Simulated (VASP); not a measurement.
# Na3In (Fm-3m) in VASP: a series of runs

Runs on Na3In. Level: r2SCAN. Tasks: single point.

All numbers are computed with VASP 6.6.1; they aren't measurements. Logs are shortened: lines on timing, memory, paths and dates and some standing lists are left out, and cuts for length are marked.

## 1. The structure

Symmetry: Fm-3m, No. 225, cubic system. Conventional cell: a = 7.763 Å, b = 7.763 Å, c = 7.763 Å, α = 90.00°, β = 90.00°, γ = 90.00°. Around Na (site symmetry -43m) lie 4 Na at 3.36 Å and 4 In at 3.36 Å. Na (site symmetry m-3m) has 8 Na at 3.36 Å as nearest neighbours. In (site symmetry m-3m) has 8 Na at 3.36 Å as nearest neighbours.

The cell comes from a database or a generator and needn't be the stable form of this composition.

## 2. Single point, r2SCAN

POSCAR reads:

```
Na3In
1.0
    0.0000000000      3.8814057061      3.8814057061
    3.8814057061      0.0000000000      3.8814057061
    3.8814057061      3.8814057061      0.0000000000
Na In
3 1
Direct
    0.2500000000      0.2500000000      0.2500000000
    0.7500000000      0.7500000000      0.7500000000
    0.5000000000      0.5000000000      0.5000000000
    0.0000000000      0.0000000000      0.0000000000
```

INCAR.step1 reads:

```
PREC = Accurate
ENCUT = 520
ISMEAR = 0
SIGMA = 0.1
LREAL = False
LASPH = True
NELM = 100
NBANDS = 25
GGA = PE
ALGO = Normal
EDIFF = 1E-4
LWAVE = True
LCHARG = False
```

INCAR.step2 reads:

```
PREC = Accurate
ENCUT = 520
EDIFF = 1E-6
ISMEAR = 0
SIGMA = 0.1
LREAL = False
LASPH = True
NELM = 100
ALGO = Normal
ISIF = 2
LWAVE = False
LCHARG = False
METAGGA = R2SCAN
LMIXTAU = True
NBANDS = 25
ISTART = 1
```

KPOINTS reads:

```
regular mesh
0
Gamma
  10 10 10
```

Potentials or basis: VASP PAW PBE potentials, release 64 (Na_pv, In_d).

Run with:

```sh
$ cat potpaw_PBE.64/Na_pv/POTCAR potpaw_PBE.64/In_d/POTCAR > POTCAR
$ cp INCAR.step1 INCAR
$ mpirun -np 1 vasp_std > vasp.out
$ cp INCAR.step2 INCAR
$ mpirun -np 1 vasp_std > vasp.out
```

OUTCAR:

```text
PREC = Accurate
   ENCUT = 520
   EDIFF = 1E-6
   ISMEAR = 0
   LREAL = False
   LASPH = True
   NELM = 100
   ISIF = 2
   METAGGA = R2SCAN
   ISTART = 1

 ion  position               nearest neighbor table
   1  0.250  0.250  0.250-   4 3.36   4 3.36   4 3.36   4 3.36
   2  0.750  0.750  0.750-   4 3.36   4 3.36   4 3.36   4 3.36
   3  0.500  0.500  0.500-
   4  0.000  0.000  0.000-   2 3.36   2 3.36   2 3.36   1 3.36   2 3.36   1 3.36   1 3.36   1 3.36

  LATTYP: Found a face centered cubic cell.
 ALAT       =     7.7628114122

  Lattice vectors:

 A1 = (   0.0000000000,   3.8814057061,   3.8814057061)
 A2 = (   3.8814057061,   0.0000000000,   3.8814057061)
 A3 = (   3.8814057061,   3.8814057061,   0.0000000000)

Analysis of symmetry for initial positions (statically):
=====================================================================
 Subroutine PRICEL returns:
 Original cell was already a primitive cell.

 Routine SETGRP: Setting up the symmetry group for a
 face centered cubic supercell.

 Subroutine GETGRP returns: Found 48 space group operations
 (whereof 48 operations were pure point group operations)
 out of a pool of 48 trial point group operations.

The static configuration has the point symmetry O_h .

Analysis of symmetry for dynamics (positions and initial velocities):
=====================================================================
 Subroutine PRICEL returns:
 Original cell was already a primitive cell.

 Routine SETGRP: Setting up the symmetry group for a
 face centered cubic supercell.

 Subroutine GETGRP returns: Found 48 space group operations
 (whereof 48 operations were pure point group operations)
 out of a pool of 48 trial point group operations.

The dynamic configuration has the point symmetry O_h .

 Subroutine INISYM returns: Found 48 space group operations
 (whereof 48 operations are pure point group operations),
 and found     1 'primitive' translations

----------------------------------------------------------------------------------------

                                     Primitive cell

  volume of cell :     116.9492

  direct lattice vectors                    reciprocal lattice vectors
     0.000000000  3.881405706  3.881405706    -0.128819309  0.128819309  0.128819309
     3.881405706  0.000000000  3.881405706     0.128819309 -0.128819309  0.128819309
     3.881405706  3.881405706  0.000000000     0.128819309  0.128819309 -0.128819309

  length of vectors
     5.489136591  5.489136591  5.489136591     0.223121588  0.223121588  0.223121588

  position of ions in fractional coordinates (direct lattice)
     0.250000000  0.250000000  0.250000000
     0.750000000  0.750000000  0.750000000
     0.500000000  0.500000000  0.500000000
     0.000000000  0.000000000  0.000000000

  ion indices of the primitive-cell ions
   primitive index   ion index
                 1           1
                 2           2
                 3           3
                 4           4

----------------------------------------------------------------------------------------

 KPOINTS: regular mesh

Automatic generation of k-mesh.
 Grid dimensions read from file:
 generate k-points for:   10   10   10

 Generating k-lattice:

  Cartesian coordinates                     Fractional coordinates (reciprocal lattice)
    -0.012881931  0.012881931  0.012881931     0.100000000  0.000000000  0.000000000
     0.012881931 -0.012881931  0.012881931     0.000000000  0.100000000  0.000000000
     0.012881931  0.012881931 -0.012881931     0.000000000  0.000000000  0.100000000

  Length of vectors
     0.022312159  0.022312159  0.022312159

  Shift w.r.t. Gamma in fractional coordinates (k-lattice)
     0.000000000  0.000000000  0.000000000

 Subroutine IBZKPT returns following result:
 ===========================================

 Found     47 irreducible k-points:

 Following reciprocal coordinates:
            Coordinates               Weight
  0.000000  0.000000  0.000000      1.000000
  0.100000  0.000000  0.000000      8.000000
  0.200000  0.000000  0.000000      8.000000
  0.300000  0.000000  0.000000      8.000000
  0.400000  0.000000  0.000000      8.000000
  0.500000  0.000000  0.000000      4.000000
[... 16 lines left out ...]
  0.300000  0.300000  0.000000      6.000000
  0.400000  0.300000  0.000000     24.000000
 [... further k-points ...]
   k-points           NKPTS =     47   k-points in BZ     NKDIM =     47   number of bands    NBANDS=     25
   number of dos      NEDOS =    301   number of ions     NIONS =      4
   total plane-waves  NPLWV =  74088
   dimension x,y,z NGX =    42 NGY =   42 NGZ =   42
   dimension x,y,z NGXF=    84 NGYF=   84 NGZF=   84
   ions per type =               3   1
   NGX,Y,Z   is equivalent  to a cutoff of  12.72, 12.72, 12.72 a.u.
   NGXF,Y,Z  is equivalent  to a cutoff of  25.44, 25.44, 25.44 a.u.
 SYSTEM =  unknown system
   PREC   = accura    normal or accurate (medium, high low for compatibility)
   ISTART =      1    job   : 0-new  1-cont  2-samecut
   ICHARG =      0    charge: 1-file 2-atom 10-const
   ISPIN  =      1    spin polarized calculation?
   LNONCOLLINEAR =      F non collinear calculations
   LSORBIT =      F    spin-orbit coupling
   LASPH  =      T    aspherical Exc in radial PAW
   ENCUT  =  520.0 eV  38.22 Ry    6.18 a.u.  10.21 10.21 10.21*2*pi/ulx,y,z
   NELM   =    100;   NELMIN=  2; NELMDL=  0     # of ELM steps
   EDIFF  = 0.1E-05   stopping-criterion for ELM
   LREAL  =      F    real-space projection
   EDIFFG = 0.1E-04   stopping-criterion for IOM
   NSW    =      0    number of steps for IOM
   IBRION =     -1    ionic relax: 0-MD 1-quasi-New 2-CG
   NFREE  =      0    steps in history (QN), initial steepest desc. (CG)
   ISIF   =      2    stress and relaxation
   ISYM   =      2    0-nonsym 1-usesym 2-fastsym
   POTIM  = 0.5000    time-step for ionic-motion
   TEBEG  =    0.0;   TEEND  =   0.0 temperature during run
   PSTRESS=    0.0 pullay stress
   NELECT =      34.0000    total number of electrons
   NUPDOWN=      -1.0000    fix difference up-down
   EMIN   =  10.00;   EMAX   =-10.00  energy-range for DOS
   EFERMI =   0.00;   METHOD = LEGACY
   ISMEAR =     0;   SIGMA  =   0.10  broadening in eV -4-tet -1-fermi 0-gaus
   EFERMI_NEDOS =   21; number of points for ismear=-14 and -15
   IALGO  =     38    algorithm
   IMIX   =      4    mixing-type and parameters
     AMIX     =   0.40;   BMIX     =  1.00
     AMIX_MAG =   1.60;   BMIX_MAG =  1.00
  volume/ion in A,a.u.               =      29.24       197.30
  Fermi-wavevector in a.u.,A,eV,Ry     =   1.084515  2.049436 16.002793  1.176172
  Thomas-Fermi vector in A             =   2.220607
   LORBIT       =      0    0 simple, 1 ext, 2 COOP (PROOUT), +10 PAW based schemes
   METAGGA = R2SCAN    functional components
   LHFCALC =     F    Hartree Fock is set to
   AEXX    =    0.0000 exact exchange contribution
   IVDW    =     0    specifies the selected vdW correction
   LEPSILON=     F    determine dielectric tensor
   LRPA    =     F    only Hartree local field effects (RPA)
 non-spin polarized calculation
 Gauss-broadening in eV      SIGMA  =   0.10
  energy-cutoff  :      520.00
  volume of cell :      116.95
 maximum number of plane-waves:      3171
 NGX is ok and might be reduce to    42
   NGX = 21   NGY = 21   NGZ = 21

 number of electron      34.0000038 magnetization

 Free energy of the ion-electron system (eV)
  ---------------------------------------------------
  ext. energy  EPLUGINS =         0.00000000
  ---------------------------------------------------
  free energy    TOTEN  =       -33.62078895 eV

  energy without entropy =      -33.60929047  energy(sigma->0) =      -33.61503971

 E-fermi :   2.0346     XC(G=0):  -8.3251

 val. band max:        2.0030366420   @ k =   0.5000   0.3000   0.1000
 cond. band min:       2.0350623534   @ k =   0.4000   0.3000   0.0000
 fundamental gap:      0.0320257114
 Fermi energy:         2.0346406613

 k-point     1 :       0.0000    0.0000    0.0000
  band No.  band energies     occupation
      1     -23.8714      2.00000
      2     -23.8709      2.00000
      3     -23.8709      2.00000
      4     -23.4016      2.00000
      5     -23.4011      2.00000
      6     -23.4011      2.00000
[... 17 lines left out ...]
     24       7.5269      0.00000
     25       7.8700      0.00000

 k-point     2 :       0.1000    0.0000    0.0000
  band No.  band energies     occupation
      1     -23.8714      2.00000
      2     -23.8710      2.00000
      3     -23.8710      2.00000
      4     -23.4012      2.00000
      5     -23.4008      2.00000
      6     -23.4007      2.00000
[... 17 lines left out ...]
     24       6.8962      0.00000
     25       7.7319      0.00000

 k-point     3 :       0.2000    0.0000    0.0000
  band No.  band energies     occupation
      1     -23.8716      2.00000
      2     -23.8711      2.00000
      3     -23.8711      2.00000
      4     -23.4004      2.00000
      5     -23.3999      2.00000
      6     -23.3997      2.00000
[... 17 lines left out ...]
     24       6.7276      0.00000
     25       7.4475      0.00000

 k-point     4 :       0.3000    0.0000    0.0000
  band No.  band energies     occupation
      1     -23.8717      2.00000
      2     -23.8712      2.00000
      3     -23.8712      2.00000
      4     -23.3990      2.00000
      5     -23.3986      2.00000
      6     -23.3983      2.00000
[... 17 lines left out ...]
     24       7.3712      0.00000
     25       7.9807      0.00000

 k-point     5 :       0.4000    0.0000    0.0000
  band No.  band energies     occupation
      1     -23.8718      2.00000
      2     -23.8713      2.00000
      3     -23.8713      2.00000
      4     -23.3974      2.00000
      5     -23.3969      2.00000
      6     -23.3969      2.00000
[... 17 lines left out ...]
     24       8.2752      0.00000
     25       9.1346      0.00000

 k-point     6 :       0.5000    0.0000    0.0000
  band No.  band energies     occupation
      1     -23.8718      2.00000
      2     -23.8714      2.00000
      3     -23.8713      2.00000
      4     -23.3961      2.00000
      5     -23.3957      2.00000
      6     -23.3955      2.00000
[... 17 lines left out ...]
     24       9.0438      0.00000
     25       9.9115      0.00000
[... 393 lines left out ...]
 k-point    21 :      -0.3000    0.2000    0.0000
  band No.  band energies     occupation
      1     -23.8718      2.00000
      2     -23.8713      2.00000
      3     -23.8713      2.00000
      4     -23.4017      2.00000
      5     -23.3965      2.00000
      6     -23.3955      2.00000
[... 17 lines left out ...]
     24       8.6177      0.00000
     25       9.0762      0.00000

 k-point    22 :      -0.2000    0.2000    0.0000
  band No.  band energies     occupation
      1     -23.8717      2.00000
      2     -23.8713      2.00000
      3     -23.8712      2.00000
      4     -23.4016      2.00000
      5     -23.3971      2.00000
      6     -23.3962      2.00000
[... 17 lines left out ...]
     24       8.6608      0.00000
     25       9.1272      0.00000

 k-point    23 :       0.3000    0.3000    0.0000
  band No.  band energies     occupation
      1     -23.8719      2.00000
      2     -23.8716      2.00000
      3     -23.8708      2.00000
      4     -23.4013      2.00000
      5     -23.4010      2.00000
      6     -23.3994      2.00000
[... 17 lines left out ...]
     24       8.4429      0.00000
     25       9.4017      0.00000

 k-point    24 :       0.4000    0.3000    0.0000
  band No.  band energies     occupation
      1     -23.8720      2.00000
      2     -23.8717      2.00000
      3     -23.8709      2.00000
      4     -23.4014      2.00000
      5     -23.4010      2.00000
      6     -23.4008      2.00000
[... 17 lines left out ...]
     24       9.2755      0.00000
     25       9.8963      0.00000

 [... further k-points ...]
[... 5 lines left out ...]
  --------------------------------------------------------------------------------------
  -------------------------------------------------------------------------------------
  Total       -0.0103969     -0.0103969     -0.0103969     -0.0000000      0.0000000     -0.0000000
  in kB       -0.1424357     -0.1424357     -0.1424357     -0.0000000      0.0000000     -0.0000000
  external PRESSURE =      -0.1424357 kB  Pullay stress =       0.0000000 kB

 VOLUME and BASIS-vectors are now :
 -----------------------------------------------------------------------------
  energy-cutoff  :      520.00
  volume of cell :      116.95
      direct lattice vectors                 reciprocal lattice vectors
     0.000000000  3.881405706  3.881405706    -0.128819309  0.128819309  0.128819309
     3.881405706  0.000000000  3.881405706     0.128819309 -0.128819309  0.128819309
     3.881405706  3.881405706  0.000000000     0.128819309  0.128819309 -0.128819309

 POSITION                                       TOTAL-FORCE (eV/Angst)
 -----------------------------------------------------------------------------------
      1.94070      1.94070      1.94070        -0.000000     -0.000000      0.000000
      5.82211      5.82211      5.82211         0.000000      0.000000      0.000000
      3.88141      3.88141      3.88141        -0.000000      0.000000     -0.000000
      0.00000      0.00000      0.00000        -0.000000      0.000000     -0.000000
 -----------------------------------------------------------------------------------
    total drift:                               -0.000000     -0.000000      0.000000

  FREE ENERGIE OF THE ION-ELECTRON SYSTEM (eV)
  ---------------------------------------------------
  free  energy   TOTEN  =       -33.6207889523 eV

  energy  without entropy=      -33.6092904680  energy(sigma->0) =      -33.61503971
```

It took 4.2 min on 1 thread of Intel Xeon Platinum 8559C (Emerald Rapids), shared host; peak memory 0.36 GiB.

Results:

```yaml
Free_energy: -33.6208 eV
Pressure: 0.0 GPa
Band_gap_on_the_k_mesh: none (metal or under the smearing width)
```

Caveat: the PAW data sets were made with another functional, which shifts forces and pressure a little.

## 3. Single point, r2SCAN

POSCAR is that of step 2.

INCAR.step1 reads:

```
SYSTEM = Na3In
PREC = Accurate ; ENCUT = 520
ISMEAR = 0 ; SIGMA = 0.1
LREAL = .False. ; LASPH = .True.
NELM = 100 ; NBANDS = 25
GGA = PE ; ALGO = Normal
EDIFF = 1E-4 ; LWAVE = .True.
LCHARG = .False.
```

INCAR.step2 reads:

```
SYSTEM = Na3In
PREC = Accurate ; ENCUT = 520
EDIFF = 1E-6 ; ISMEAR = 0
SIGMA = 0.1 ; LREAL = .False.
LASPH = .True. ; NELM = 100
ALGO = Normal ; ISIF = 2
LWAVE = .False. ; LCHARG = .True.
METAGGA = R2SCAN ; LMIXTAU = .True.
LELF = .True. ; LVHAR = .True.
NBANDS = 25 ; ISTART = 1
```

KPOINTS reads:

```
regular mesh
0
Gamma
  10 10 10
  0 0 0
```

Potentials or basis: VASP PAW PBE potentials, release 64 (Na_pv, In_d).

Run with:

```sh
$ cat potpaw_PBE.64/Na_pv/POTCAR potpaw_PBE.64/In_d/POTCAR > POTCAR
$ cp INCAR.step1 INCAR
$ mpirun -np 1 vasp_std > vasp.out
$ cp INCAR.step2 INCAR
$ mpirun -np 1 vasp_std > vasp.out
```

Run time: 4.1 min. Hardware: 1 thread of Intel Xeon Platinum 8559C (Emerald Rapids), shared host; peak memory 0.36 GiB.

Results (log left out):

| Property | Result |
| --- | --- |
| Free energy | -33.6208 eV |
| Pressure | 0.0 GPa |
| Band gap on the k mesh | none (metal or under the smearing width) |

Levels at points of the mesh, in eV from the Fermi level:
```csv
k point,band 14,band 15,band 16,band 17,band 18,band 19,band 20,band 21
"(0.00, 0.00, 0.00)",-14.74,-6.12,1.21,1.21,1.21,1.88,3.72,3.72
"(0.50, 0.00, 0.00)",-14.73,-5.22,-2.39,0.78,0.78,2.36,3.11,3.11
"(0.50, 0.50, 0.00)",-14.73,-4.93,-1.93,-0.24,-0.24,0.79,2.27,6.87
```

Caveat: the PAW data sets were made with another functional, which shifts forces and pressure a little.

[end of part 1 of 2]
